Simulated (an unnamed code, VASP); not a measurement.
# Hf8GaSi7O32: VASP beside the unnamed code, part 2 of 2

Wanted: the spread between two codes on one cell, functional and k mesh. The cell is taken from a series of runs on this material, whose earlier steps may have relaxed, scaled, displaced or heated it; both programs get it as it stands.

VASP 6.6.1 and the unnamed code.

So far: Set-up; VASP: single point, PBE0.

### 3. The unnamed code: single point, PBE0

Level of this step: the unnamed code beside VASP: Kohn-Sham DFT, plane waves, PBE0 (unnamed code).

The unnamed code runs on its PAW soft_1 files.

The same cell, functional and mesh now go to the unnamed code.

File input.yaml:

```yaml
crystal:
  checkpoint: "../qm1.hrelax.run"
  host: checkpoint
total_charge: -1
basis:
  ecutwfc: 420
  xc_grid: 2
hamiltonian:
  xc: pbe0
  pseudopotentials: { kind: paw, paw: { folder: soft_1 } }
kpoints:
  mp_grid: { grid: [1, 1, 1] }
scf:
  occupations: { method: fixed }
  max_iter: 80
output:
  forces: true
  charged_corrections:
    epsilon: [3.93, 3.93, 4.18]
    static_epsilon: [13.15, 13.15, 12.87]
    defect_position: [0.751546, 0.567365, 0.432635]
  eigenvalues: true
  eigenstates: { localisation: true }
  populations: true
checkpoint:
  read: "../qm1.hrelax.run"
  write: "../qm1.hyb.run"
  compress: false
  write_wavefunctions: true
  write_every: 100000
```

Command:

```console
> dft run input.yaml --threads 8 --pin off --max-ram 17899MiB --backend cpu --events-out ev --progress --plain --runs-dir out
```

Numbers of over 12 decimals in the logs are rounded to 6 here.

Output:

```text
crystal.checkpoint: the structure is that of <dir>, a `relax` run, at its step 5: its result, under pbe0 at a charge of -1 e; 48 atoms read, 0 with a starting moment; crystal.structure_sha256 for this input is
Engine: dft, aarch64-unknown-linux-gnu
Pseudopotentials: kind: paw
Pseudopotential: Hf, paw, valence charge 26, recommended cutoff 420 eV (normal), soft_1/Hf.paw
Pseudopotential: Si, paw, valence charge 4, recommended cutoff 420 eV (normal), soft_1/Si.paw
Pseudopotential: Ga, paw, valence charge 13, recommended cutoff 420 eV (normal), soft_1/Ga.paw
Pseudopotential: O, paw, valence charge 6, recommended cutoff 420 eV (normal), soft_1/O.paw
Functional definition: PBE0
  parameter a = 0.25
  parameter kappa = 0.804
  parameter beta = 0.066725
  exchange = (1 - a)*pbe_x(kappa = kappa, mu = beta*pi^2/3) + a*exact_x
  correlation = pbe_c(beta = beta)
davidson cushion auto → on  (no smearing: the cushion is to keep the highest requested band from converging to the state above it; pin scf.eigensolver.cushion to override)
Crystal: 48 atoms, lattice volume = 531.418 Å³
Basis set: ecut = 420 eV, 10349 PW (Γ), exchange–correlation on 120×120×128 points (8 copies of the dense FFT grid, shifted against one another)
Bands: 269, of which v1, the nominal top of the filled ones, is band 221 counted from 1 (220 counted from 0)
Symmetry: 1 space group operations
Space group: P1 (ITA 1), of the structure as read, at distance tolerance 8.1e-5 Å
k-points: 1
Non-local potential: Hf, projectors of the file, l = 0: 3, l = 1: 2, l = 2: 2, l = 3: 3
Non-local potential: Si, projectors of the file, l = 0: 2, l = 1: 2, l = 2: 1
Non-local potential: Ga, projectors of the file, l = 0: 2, l = 1: 2, l = 2: 3, l = 3: 1
Non-local potential: O, projectors of the file, l = 0: 2, l = 1: 2, l = 2: 1
PAW form: soft (Blöchl's): semilocal exchange-correlation on the pseudo side does not see the compensation charge
PAW frozen core: Hf, regenerated for the run's functional, and the local potential with it (the file was generated under x = pbe(κ = 0.804, μ = 0.219515), c = pbe(β = 0.066725))
PAW frozen core: Si, regenerated for the run's functional, and the local potential with it (the file was generated under x = pbe(κ = 0.804, μ = 0.219515), c = pbe(β = 0.066725))
PAW frozen core: Ga, regenerated for the run's functional, and the local potential with it (the file was generated under x = pbe(κ = 0.804, μ = 0.219515), c = pbe(β = 0.066725))
PAW frozen core: O, regenerated for the run's functional, and the local potential with it (the file was generated under x = pbe(κ = 0.804, μ = 0.219515), c = pbe(β = 0.066725))
PAW one-centre angular grid: Hf, 590 points (default); XC on 64 Gauss nodes
PAW one-centre angular grid: Si, 110 points (default); XC on 64 Gauss nodes
PAW one-centre angular grid: Ga, 590 points (default); XC on 64 Gauss nodes
PAW one-centre angular grid: O, 110 points (default); XC on 64 Gauss nodes
Initial density: read from a saved state, or passed on in memory by an earlier SCF of this step, an earlier step, the calling program or the single point that the run made first
Stability of the state it starts from, as read at its close in the unpolarized treatment: not read, because the functional holds exact exchange (a hybrid, or Hartree-Fock), whose exchange loop this test does not read (fock_operator)
Initial wavefunctions: those read from a saved state, or passed on in memory by an earlier step or the calling program
Functional: x = 0.75 pbe(κ = 0.804, μ = 0.219515) + 0.25 exact, c = pbe(β = 0.066725)
Exchange kernel: α = 0.2500, full range, Wigner–Seitz truncation, v(0) = 2274.3764 eV·Å³, q-mesh 1×1×1, nearest image of the exchange supercell L = 8.96 Å, pair-density grid 36×36×36, without the augmentation charges, whose exchange is taken in its separable form (sized by the pseudopotential files, 50×50×50 at the most)
Frozen-core exchange: fock
iter 1 solved again at ethr=1.00e-12 eV; its pass at ethr=1.00e-1 eV (dr2=4.04e-11 eV) is discarded
SCF iter   1: F=—  HF=-152216.271927 eV  |F-HF|=—  |Δ(HF+E_count)|=         —  Δρ=1.48e-7  dr2=4.88e-11  ethr=8.33e-12 (applied; sched 1.00e-12)  ⟨swp⟩=11.0  Hψ=995  notcnv=0
preconditioner: auto → none  [insulator: Δε(μ)=7.828 eV  Ē_g=21.409 eV  n_scr=160 (ndim 8)  ℏωp=33.2 eV  f_vac=0.064]
SCF iter   2: F=-152216.271927 eV  HF=-152216.271927 eV  |F-HF|=2.91e-11  |Δ(HF+E_count)|=  2.91e-11  Δρ=7.32e-8  dr2=1.10e-11  ethr=7.34e-12 (applied; sched 1.00e-12)  ⟨swp⟩=2.0  Hψ=592  notcnv=0
SCF 1 converged in 2 iterations: F = -152216.271927 eV  dr2 = 1.10e-11
  greatest PAW one-centre occupation: 1.002 electrons in one spin orbital (limit 2), on the Hf atom at site 1 (counted from 0), in its partial waves of l = 0
hybrid outer 1: dexx = +2.728e-12 eV, tail = 3.25e-11 eV
[...]
Residual-converged pass: ⟨swp⟩=2.0  Hψ=511  notcnv=0  max |occ|·‖R‖ = 2.0e-7 eV (tolerance 2.7e-7 eV)  dr2=5.19e-12  dr2_onsite=1.16e-12  max |Δocc| = 0.0e0
hybrid outer 2: dexx = +1.819e-12 eV, tail = 1.18e-11 eV, Δε = 1.64e-6 eV (about 1.64e-6 eV left of the loop's levels), ΔF = 1.93e-6 eV/Å (tail 2.14e-5)
the search or the solves at the SCF's close seem to have found levels that the self-consistency loop had missed (the run counts 1). By its estimate they hold under 1e-12 electrons; where the run keeps them, the occupations were computed again with them
hybrid SCF converged: 2 outer / 4 inner (+0 warm-up), last move |dexx| = 1.82e-12 eV, tail = 1.18e-11 eV
Stability not checked: this state was not tested for a lower state beside it, because the functional holds exact exchange (a hybrid, or Hartree-Fock), whose exchange loop this test does not read (fock_operator; see scf.lower_state_search)
Free energy (F): -152216.271927 eV
Frozen-core exchange: fock
Harris-Foulkes:  -152216.271927 eV  (|F-HF|=1.16e-10)
Internal energy: -152216.271927 eV  (E = F + TS)
E sigma→0 (E₀):  -152216.271927 eV
Fermi energy:    7.451483 eV
--- Per-component energies (eV) ---
  E_band       = -2526.593619
  E_kinetic    = 9117.432444
  E_local      = -75343.833817  (includes V_loc(G=0)·N_el)
  E_nonlocal   = 2111.482934
  E_hartree    = 35197.086137
  E_xc         = -3770.263935
  E_vxc        = -4142.541387  (∫ρ·V_xc dr)
  E_exx        = -1832.251905  (= α·E_x^exact, valence–valence)
  E_paw        = -71586.547130  (= ΣΔE_a)
  E_vpaw       = -998.828079  (= ΣTr[D̂ρ^β])
  E_aug_tail   = 0.025809  (compensation charges beyond the density's cutoff)
  E_ewald      = -46117.156771
  E_core_change = 7.754306  (= ΣΔE_core)
  E_smearing   = -0.000000  (= −TS)
  E_closure    = 0.000000  (closes the sum)
  E_deformation_potential = -18.413128  (in the stress; not in F)
  Σ components = -152216.271927   (vs F -152216.271927, Δ=-2.91e-11)
--- Forces (eV/Å), atoms counted from 1 ---
  atom   1  Hf     0.00146777     0.00040587     0.02786188
  atom   2  Hf    -0.00148374    -0.00012802    -0.00031144
  atom   3  Hf    -0.00044982    -0.00237420    -0.02672117
  atom   4  Hf    -0.00116488     0.00213879     0.00160019
  atom   5  Hf     0.00406064     0.00222458    -0.01736735
  atom   6  Hf     0.00284101     0.00152767     0.01581138
  atom   7  Hf    -0.00566667    -0.00057003    -0.01475292
  atom   8  Hf    -0.00072624    -0.00439254     0.01365886
  atom   9  Si    -0.00063900     0.01228006    -0.00450078
  atom  10  Si     0.01202211    -0.00121756     0.00351165
  atom  11  Si    -0.00069847    -0.01336604    -0.00042293
  atom  12  Si    -0.01373634    -0.00037807     0.00602867
  atom  13  Si     0.00101812    -0.00168086     0.00026888
  atom  14  Si     0.00099013    -0.00087880     0.00055086
  atom  15  Si     0.00070983    -0.00123103     0.00037189
  atom  16  Ga    -0.00162858     0.00070870    -0.00139342
  atom  17  O      0.00033393     0.00801854    -0.00118248
  atom  18  O      0.00046152    -0.00318156     0.00038332
  atom  19  O     -0.00029087    -0.01801957    -0.00225727
  atom  20  O      0.00160483    -0.00097058     0.00096756
  atom  21  O     -0.00007373     0.00086345     0.00351672
  atom  22  O     -0.00183509    -0.00230012    -0.00326580
  atom  23  O      0.00700629    -0.00032151    -0.00139976
  atom  24  O     -0.00003798     0.00159723    -0.00304958
[...]
atom  41  O      0.00076988    -0.00601070     0.00046478
  atom  42  O      0.00234295     0.00155643     0.00206499
  atom  43  O     -0.00019668     0.00155189    -0.00153887
  atom  44  O     -0.00152681    -0.00056407     0.00182107
  atom  45  O     -0.00962515     0.00057571     0.00359311
  atom  46  O      0.00229455     0.00081680    -0.00301923
  atom  47  O      0.01440655    -0.00034367     0.00081368
  atom  48  O      0.00360930     0.00039712    -0.00253503
  max |Σ_I F_I| component: 7.85e-7 eV/Å
--- Charged-cell corrections in eV (Makov–Payne, q = -1.000 e, ε = [3.930, 3.930, 4.180] of the electrons, [13.150, 13.150, 12.870] with the ions) ---
  F (periodic)     = -152216.271927  (uncorrected; the corrections below are reported, never added to it)
  E_corr1          = +0.639914  (monopole, q²α_M/2ε̄L, of the cell on which ε is isotropic)
  F Makov-Payne    = n/a  (the rows are of the electrons' constant alone; dft place-levels tells what screens the charge)
  no potential alignment in this run, which stands beside a crystal: run the host's input off dft write-host-input, and read the two finished runs by dft place-levels (neither reads a slab, a wire or a sheet, whose cell leaves a vacuum)
--- Band table (eV) ---
  k-point 0: bands = [... 217 lower, 7.1146, 7.2383, 7.2386, 7.4515, 15.2798, 15.4490, 15.5015, 15.5019, ... 44 higher]
--- Löwdin populations: 48 sites ---
  site symbol       q [e]
     0     Hf     24.3344
     1     Hf     24.3224
     2     Hf     24.3343
     3     Hf     24.3224
     4     Hf     24.3408
     5     Hf     24.3407
     6     Hf     24.3408
     7     Hf     24.3406
     8     Si      2.3583
     9     Si      2.3583
    10     Si      2.3583
    11     Si      2.3583
    12     Si      2.3555
    13     Si      2.3608
    14     Si      2.3555
    15     Ga     11.9617
    16      O      6.7740
    17      O      6.7622
    18      O      6.7284
    19      O      6.7622
    20      O      6.7663
    21      O      6.7632
    22      O      6.7567
    23      O      6.7632
[...]
40      O      6.7567
    41      O      6.7632
    42      O      6.7663
    43      O      6.7632
    44      O      6.7740
    45      O      6.7621
    46      O      6.7284
    47      O      6.7621
  spilling = 0.005776 (of n_electrons = 442.000000)
```

Run time: 19 s. Hardware: 8 threads of Arm Neoverse V2, shared host; peak memory 1.4 GiB.

### 4. Differences

Known differences besides the potentials themselves: exact exchange at q = 0 is treated differently, which shows on coarse meshes; VASP keeps PBE cores, the unnamed code makes them for the functional; fixed occupations in the unnamed code, narrow Gaussian smearing in VASP; the cutoff is 420 eV in the unnamed code and 520 eV in VASP (PREC = Accurate, projectors in real space); VASP takes a coarser grid for exact exchange (PRECFOCK = Fast). Total energies have different zeros and are not compared.

Compared:

| quantity | unnamed code | VASP | difference |
| --- | --- | --- | --- |
| gap on the k mesh (eV) | 7.828 | 7.783 | +0.045 |

Forces on 7 of the 48 atoms, those with the largest forces and the largest differences (eV/Å; atoms numbered as in POSCAR):

| atom | unnamed code x, y, z | VASP x, y, z |
| --- | --- | --- |
| O19 | 0.000, -0.018, -0.002 | 0.001, -0.186, -0.176 |
| O23 | 0.007, 0.000, -0.001 | 0.147, 0.000, -0.174 |
| O32 | 0.000, 0.017, 0.001 | 0.000, 0.185, -0.174 |
| O36 | -0.015, 0.000, -0.001 | -0.184, 0.000, 0.173 |
| O37 | 0.000, 0.002, 0.003 | -0.005, 0.168, 0.153 |
| O38 | 0.001, 0.001, -0.001 | 0.000, 0.157, 0.165 |
| O47 | 0.014, 0.000, 0.001 | 0.183, 0.000, 0.174 |

The forces differ by 106 meV/Å r.m.s., where the r.m.s. force is 0.006 eV/Å in the unnamed code and 0.107 eV/Å in VASP: the atoms lie near their places of rest in the unnamed code, so a percentage would say little (all taken over all components). A gap on the mesh is an upper bound, since the band edges may lie between its points; neither run holds spin-orbit coupling, which can move the band edges of a compound of Hf. The cell carries a charge of -1 e against a uniform background, so its pressure also hangs on how the neutralising background is counted, and in a defect's cell a gap may be the spacing between its levels.

### 5. Results

```json
{"r.m.s. force difference (single point, PBE0)": "106 meV/Å", "difference in gap on the k mesh (single point, PBE0)": "0.045 eV"}
```

What this shows: The r.m.s. force difference is 106 meV/Å (single point, PBE0), beyond the 12 meV/Å picked in this series as the mark of a large difference. The data sets hold unlike numbers of valence electrons (442 in the unnamed code and 314 in VASP), so part of the differences may come from the potentials. What causes the difference of the single point, PBE0 pair stays open here. Such differences can come from data sets, numerical settings and the points named under the comparisons, not from the functional's error against experiment.

[Lines on the potential files, build, host, timing and source positions are cut from VASP's logs without a mark.]

[Logs are printed without paths, hosts, clocks, repeated set-up lines and the standing remarks that a program may print on its own settings, such as how far it seeks lower states.]

[Hosts, paths, dates, database ids (printed as entryN), source tags and the programs' standing remarks are cut or masked in the printed files.]

[VASP runs that did not converge can be left out without a line of their own.]
